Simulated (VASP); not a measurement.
# Be3N2 (P-3m1) in VASP: further runs

The runs below take Be3N2 through single point, with LDA, BLYP, r2SCAN.

All numbers are computed with VASP 6.6.1; they aren't measurements. Logs are shortened: lines on timing, memory, paths and dates and some standing lists are left out, and cuts for length are marked.

**1. The cell of the first run**

Symmetry: P-3m1, No. 164, trigonal system. Conventional cell: a = 2.818 Å, b = 2.818 Å, c = 4.667 Å, α = 90.00°, β = 90.00°, γ = 120.00°. Be (site symmetry -3m) has 6 N at 2.01 Å and 6 Be at 2.31 Å within 2.7 Å. Be (site symmetry 3m) has 4 N at 1.69 to 1.85 Å and 3 Be at 2.14 Å within 2.2 Å. Within 2.2 Å of N (site symmetry 3m) lie 7 Be at 1.69 to 2.01 Å.

**2. Single point, LDA**

Input file INCAR:

```
SYSTEM = Be3N2
PREC = Accurate ; ENCUT = 520
EDIFF = 1E-6 ; ISMEAR = 0
SIGMA = 0.01 ; LREAL = .False.
LASPH = .True. ; NELM = 60
ALGO = Normal ; ISIF = 2
LWAVE = .False. ; LCHARG = .False.
GGA = CA ; NBANDS = 16
```

Input file KPOINTS:

```
regular mesh
0
Gamma
  8 8 4
  0 0 0
```

Input file POSCAR:

```
Be3N2
1.0
    2.8177780000      0.0000000000      0.0000000000
   -1.4088890000      2.4402670000      0.0000000000
    0.0000000000      0.0000000000      4.6670220000
Be N
3 2
Direct
    0.0000000000      0.0000000000      0.0000000000
    0.6666666667      0.3333333333      0.6496330000
    0.3333333333      0.6666666667      0.3503670000
    0.3333333333      0.6666666667      0.7470580000
    0.6666666667      0.3333333333      0.2529420000
```

Potentials or basis: VASP PAW LDA potentials, release 64 (Be, N).

Launch:

```console
$ cat potpaw_LDA.64/Be/POTCAR potpaw_LDA.64/N/POTCAR > POTCAR
$ mpirun -np 1 vasp_std > vasp.out
```

OUTCAR:

```text
SYSTEM = Be3N2
   PREC = Accurate
   ENCUT = 520
   EDIFF = 1E-6
   ISMEAR = 0
   LREAL = .False.
   LASPH = .True.
   NELM = 60
   ISIF = 2
   GGA = CA

 ion  position               nearest neighbor table
   1  0.000  0.000  0.000-   4 2.01   5 2.01   5 2.01   4 2.01   5 2.01   4 2.01   3 2.31   2 2.31
                             3 2.31   2 2.31   3 2.31   2 2.31
   2  0.667  0.333  0.650-   4 1.69   4 1.69   4 1.69   5 1.85   3 2.14   3 2.14   3 2.14   1 2.31
                             1 2.31   1 2.31
   3  0.333  0.667  0.350-   5 1.69   5 1.69   5 1.69   4 1.85   2 2.14   2 2.14   2 2.14   1 2.31
                             1 2.31   1 2.31
   4  0.333  0.667  0.747-   2 1.69   2 1.69   2 1.69   3 1.85   1 2.01   1 2.01   1 2.01
   5  0.667  0.333  0.253-   3 1.69   3 1.69   3 1.69   2 1.85   1 2.01   1 2.01   1 2.01

  LATTYP: Found a hexagonal cell.
 ALAT       =     2.8177780000
 C/A-ratio  =     1.6562773930

  Lattice vectors:

 A1 = (   2.8177780000,   0.0000000000,   0.0000000000)
 A2 = (  -1.4088890000,   2.4402670000,   0.0000000000)
 A3 = (   0.0000000000,   0.0000000000,   4.6670220000)

Analysis of symmetry for initial positions (statically):
=====================================================================
 Subroutine PRICEL returns:
 Original cell was already a primitive cell.

 Routine SETGRP: Setting up the symmetry group for a
 hexagonal supercell.

 Subroutine GETGRP returns: Found 12 space group operations
 (whereof 12 operations were pure point group operations)
 out of a pool of 24 trial point group operations.

The static configuration has the point symmetry D_3d.

Analysis of symmetry for dynamics (positions and initial velocities):
=====================================================================
 Subroutine PRICEL returns:
 Original cell was already a primitive cell.

 Routine SETGRP: Setting up the symmetry group for a
 hexagonal supercell.

 Subroutine GETGRP returns: Found 12 space group operations
 (whereof 12 operations were pure point group operations)
 out of a pool of 24 trial point group operations.

The dynamic configuration has the point symmetry D_3d.

 Subroutine INISYM returns: Found 12 space group operations
 (whereof 12 operations are pure point group operations),
 and found     1 'primitive' translations

----------------------------------------------------------------------------------------

[... 101 lines left out ...]
   NSW    =      0    number of steps for IOM
   IBRION =     -1    ionic relax: 0-MD 1-quasi-New 2-CG
   NFREE  =      0    steps in history (QN), initial steepest desc. (CG)
   ISIF   =      2    stress and relaxation
   ISYM   =      2    0-nonsym 1-usesym 2-fastsym
   POTIM  = 0.5000    time-step for ionic-motion
   TEBEG  =    0.0;   TEEND  =   0.0 temperature during run
   PSTRESS=    0.0 pullay stress
   NELECT =      16.0000    total number of electrons
   NUPDOWN=      -1.0000    fix difference up-down
   EMIN   =  10.00;   EMAX   =-10.00  energy-range for DOS
   EFERMI =   0.00;   METHOD = LEGACY
   ISMEAR =     0;   SIGMA  =   0.01  broadening in eV -4-tet -1-fermi 0-gaus
   EFERMI_NEDOS =   21; number of points for ismear=-14 and -15
   IALGO  =     38    algorithm
   IMIX   =      4    mixing-type and parameters
     AMIX     =   0.40;   BMIX     =  1.00
     AMIX_MAG =   1.60;   BMIX_MAG =  1.00
  volume/ion in A,a.u.               =       6.42        43.31
  Fermi-wavevector in a.u.,A,eV,Ry     =   1.298136  2.453121 22.927951  1.685157
  Thomas-Fermi vector in A             =   2.429484
   LORBIT       =      0    0 simple, 1 ext, 2 COOP (PROOUT), +10 PAW based schemes
   GGA     = CA    functional components
   LHFCALC =     F    Hartree Fock is set to
   AEXX    =    0.0000 exact exchange contribution
   IVDW    =     0    specifies the selected vdW correction
   LEPSILON=     F    determine dielectric tensor
   LRPA    =     F    only Hartree local field effects (RPA)
 non-spin polarized calculation
 Gauss-broadening in eV      SIGMA  =   0.01
  energy-cutoff  :      520.00
  volume of cell :       32.09
 maximum number of plane-waves:       881
 NGX is ok and might be reduce to    24
   NGX = 11   NGY = 11   NGZ = 17

 number of electron      15.9999998 magnetization

 Free energy of the ion-electron system (eV)
  ---------------------------------------------------
  ext. energy  EPLUGINS =         0.00000000
  ---------------------------------------------------
  free energy    TOTEN  =       -35.95568918 eV

  energy without entropy =      -35.95568918  energy(sigma->0) =      -35.95568918

 E-fermi :   6.8208     XC(G=0): -11.9329

 val. band max:        6.7494127355   @ k =   0.1250   0.0000   0.0000
 cond. band min:      10.9980273960   @ k =   0.5000   0.0000   0.5000
 fundamental gap:      4.2486146605
 Fermi energy:         6.8208127897

 k-point     1 :       0.0000    0.0000    0.0000
  band No.  band energies     occupation
      1     -10.1358      2.00000
      2      -7.5220      2.00000
      3      -1.4662      2.00000
      4       5.3004      2.00000
      5       5.3004      2.00000
      6       6.4181      2.00000
[... 433 lines left out ...]
      3       0.0862      2.00000
      4       0.3489      2.00000
      5       1.9025      2.00000
      6       2.4809      2.00000
[... 8 lines left out ...]
     15      19.6962      0.00000
     16      21.1197      0.00000

 [... further k-points ...]

------------------------ aborting loop because EDIFF is reached ----------------------------------------

  FORCE on cell =-STRESS in cart. coord.  units (eV):
  Direction    XX          YY          ZZ          XY          YZ          ZX
  --------------------------------------------------------------------------------------
  -------------------------------------------------------------------------------------
  Total       -1.9482147     -1.9482142     -1.7854727     -0.0000000      0.0000000     -0.0000000
  in kB      -97.2665323    -97.2665059    -89.1414789     -0.0000000      0.0000000     -0.0000000
  external PRESSURE =     -94.5581724 kB  Pullay stress =       0.0000000 kB

 VOLUME and BASIS-vectors are now :
 -----------------------------------------------------------------------------
  energy-cutoff  :      520.00
  volume of cell :       32.09
      direct lattice vectors                 reciprocal lattice vectors
     2.817778000  0.000000000  0.000000000     0.354889562  0.204895612  0.000000000
    -1.408889000  2.440267000  0.000000000     0.000000000  0.409791224  0.000000000
     0.000000000  0.000000000  4.667022000     0.000000000  0.000000000  0.214269399

 POSITION                                       TOTAL-FORCE (eV/Angst)
 -----------------------------------------------------------------------------------
      0.00000      0.00000      0.00000         0.000000      0.000000      0.000000
      1.40889      0.81342      3.03185         0.000000     -0.000000      0.006614
     -0.00000      1.62684      1.63517        -0.000000      0.000000     -0.006614
     -0.00000      1.62684      3.48654        -0.000000     -0.000000     -0.097779
      1.40889      0.81342      1.18049         0.000000      0.000000      0.097779
 -----------------------------------------------------------------------------------
    total drift:                                0.000000     -0.000000     -0.000000

  FREE ENERGIE OF THE ION-ELECTRON SYSTEM (eV)
  ---------------------------------------------------
  free  energy   TOTEN  =       -35.9556891772 eV

  energy  without entropy=      -35.9556891772  energy(sigma->0) =      -35.95568918
```

Wall time 22 s (1 thread of Intel Xeon 8259CL, shared host); peak memory 0.14 GiB.

What came out:

```yaml
Free_energy: -35.9557 eV
Pressure: -9.5 GPa
Largest_force: 0.098 eV/Å
Band_gap_on_the_k_mesh: 4.25 eV (least direct gap 5.99 eV)
```

Forces on the atoms (eV/Å):
```
Be   0.000  0.000  0.000
Be   0.000  0.000  0.007
Be   0.000  0.000 -0.007
N    0.000  0.000 -0.098
N    0.000  0.000  0.098
```

Caveat: the cell stands under tension.

**3. Single point, BLYP**

Input file INCAR:

```
  PREC = Accurate
  ENCUT = 520
  EDIFF = 1E-7
  ISMEAR = 0
  SIGMA = 0.01
  LREAL = F
  LASPH = T
  NELM = 100
  ALGO = Normal
  ISIF = 2
  LWAVE = F
  LCHARG = F
  GGA = B5
  ALDAX = 1.0
  AGGAX = 1.0
  AGGAC = 1.0
  ALDAC = 0.0
  NBANDS = 16
```

Input file KPOINTS:

```
regular mesh
0
Gamma
  8 8 4
```

POSCAR is that of step 2.

Potentials or basis: VASP PAW PBE potentials, release 64 (Be, N).

Launch:

```console
$ cat potpaw_PBE.64/Be/POTCAR potpaw_PBE.64/N/POTCAR > POTCAR
$ mpirun -np 1 vasp_std > vasp.out
```

Wall time 45 s (1 thread of Intel Xeon 8259CL, shared host); peak memory 0.15 GiB.

It converged, with:

```
Free energy            : -30.2586 eV
Pressure               : 3.4 GPa
Largest force          : 0.123 eV/Å
Band gap on the k mesh : 4.68 eV (least direct gap 6.40 eV)
```

Forces in eV/Å, atoms in the order of the input:
```
Be   0.000  0.000  0.000
Be   0.000  0.000  0.073
Be   0.000  0.000 -0.073
N    0.000  0.000 -0.123
N    0.000  0.000  0.123
```

Stress tensor (GPa, compression positive):
```
2.67 0.00 0.00
0.00 2.67 0.00
0.00 0.00 4.87
```

Levels at points of the mesh, in eV from the valence-band top:
| k point | band 6 | band 7 | band 8 | band 9 | band 10 | band 11 |
| --- | --- | --- | --- | --- | --- | --- |
| (0.00, 0.00, 0.00) | -0.35 | -0.35 | -0.02 | 6.71 | 7.46 | 8.51 |
| (0.50, 0.00, 0.00) | -3.89 | -2.45 | -1.52 | 6.28 | 7.69 | 8.20 |
| (0.00, 0.00, 0.50) | -1.22 | -0.54 | -0.54 | 6.98 | 8.08 | 8.08 |
| (0.50, 0.00, 0.50) | -2.68 | -2.35 | -2.26 | 4.68 | 7.38 | 7.97 |

Caveat: the cell stands under pressure; the PAW data sets were made with another functional, which shifts forces and pressure a little.

**4. Single point, r2SCAN**

POSCAR is that of step 3.

Input file INCAR.step1:

```
SYSTEM = Be3N2
PREC = Accurate ; ENCUT = 520
ISMEAR = 0 ; SIGMA = 0.01
LREAL = .FALSE. ; LASPH = .TRUE.
NELM = 80 ; NBANDS = 16
GGA = PE ; ALGO = Normal
EDIFF = 1E-4 ; LWAVE = .TRUE.
LCHARG = .FALSE.
```

Input file INCAR.step2:

```
SYSTEM = Be3N2
PREC = Accurate ; ENCUT = 520
EDIFF = 1E-6 ; ISMEAR = 0
SIGMA = 0.01 ; LREAL = .FALSE.
LASPH = .TRUE. ; NELM = 80
ALGO = Normal ; ISIF = 2
LWAVE = .FALSE. ; LCHARG = .FALSE.
METAGGA = R2SCAN ; LMIXTAU = .TRUE.
NBANDS = 16 ; ISTART = 1
```

Input file KPOINTS:

```
regular mesh
0
G
  8 8 4
  0 0 0
```

Launch:

```console
$ cat potpaw_PBE.64/Be/POTCAR potpaw_PBE.64/N/POTCAR > POTCAR
$ cp INCAR.step1 INCAR
$ mpirun -np 1 vasp_std > vasp.out
$ cp INCAR.step2 INCAR
$ mpirun -np 1 vasp_std > vasp.out
```

Run time: 95 s. Hardware: 1 thread of Intel Xeon 8259CL, shared host; peak memory 0.16 GiB.

It converged, with:

* Free energy: -36.3229 eV
* Pressure: -2.3 GPa
* Largest force: 0.045 eV/Å
* Band gap on the k mesh: 4.98 eV (least direct gap 6.80 eV)

Forces in eV/Å, atoms in the order of the input:
```
Be   0.000  0.000  0.000
Be   0.000  0.000  0.035
Be   0.000  0.000 -0.035
N    0.000  0.000 -0.045
N    0.000  0.000  0.045
```

Stress tensor (GPa, compression positive):
```
-2.87  0.00  0.00
 0.00 -2.87  0.00
 0.00  0.00 -1.28
```

Levels at points of the mesh, in eV from the valence-band top:
```tsv
k point	band 6	band 7	band 8	band 9	band 10	band 11
(0.00, 0.00, 0.00)	-0.35	-0.35	-0.01	7.13	7.99	9.27
(0.50, 0.00, 0.00)	-4.06	-2.60	-1.59	6.58	8.25	8.82
(0.00, 0.00, 0.50)	-1.26	-0.58	-0.58	7.47	8.83	8.83
(0.50, 0.00, 0.50)	-2.79	-2.50	-2.38	4.98	7.88	8.50
```

Caveat: the PAW data sets were made with another functional, which shifts forces and pressure a little.

**5. The runs side by side**

```tsv
level	potentials or basis	gap on the mesh (eV)	pressure (GPa)	largest force (eV/Å)
LDA	VASP PAW LDA potentials, release 64 (Be, N)	4.25	-9.5	0.10
BLYP	VASP PAW PBE potentials, release 64 (Be, N)	4.68	3.4	0.12
r2SCAN	VASP PAW PBE potentials, release 64 (Be, N)	4.98	-2.3	0.05
```

Alike in all rows: task single point; no spin polarisation; cell as given; k mesh 8 × 8 × 4; cutoff (eV) 520; smearing gaussian 0.01 eV.

Caveats: the PAW data sets were made with another functional, which shifts forces and pressure a little (at least some runs); the cell stands under tension (at least some runs); the cell stands under pressure (at least some runs).

Absolute energies hang on the potentials; compare differences alone.
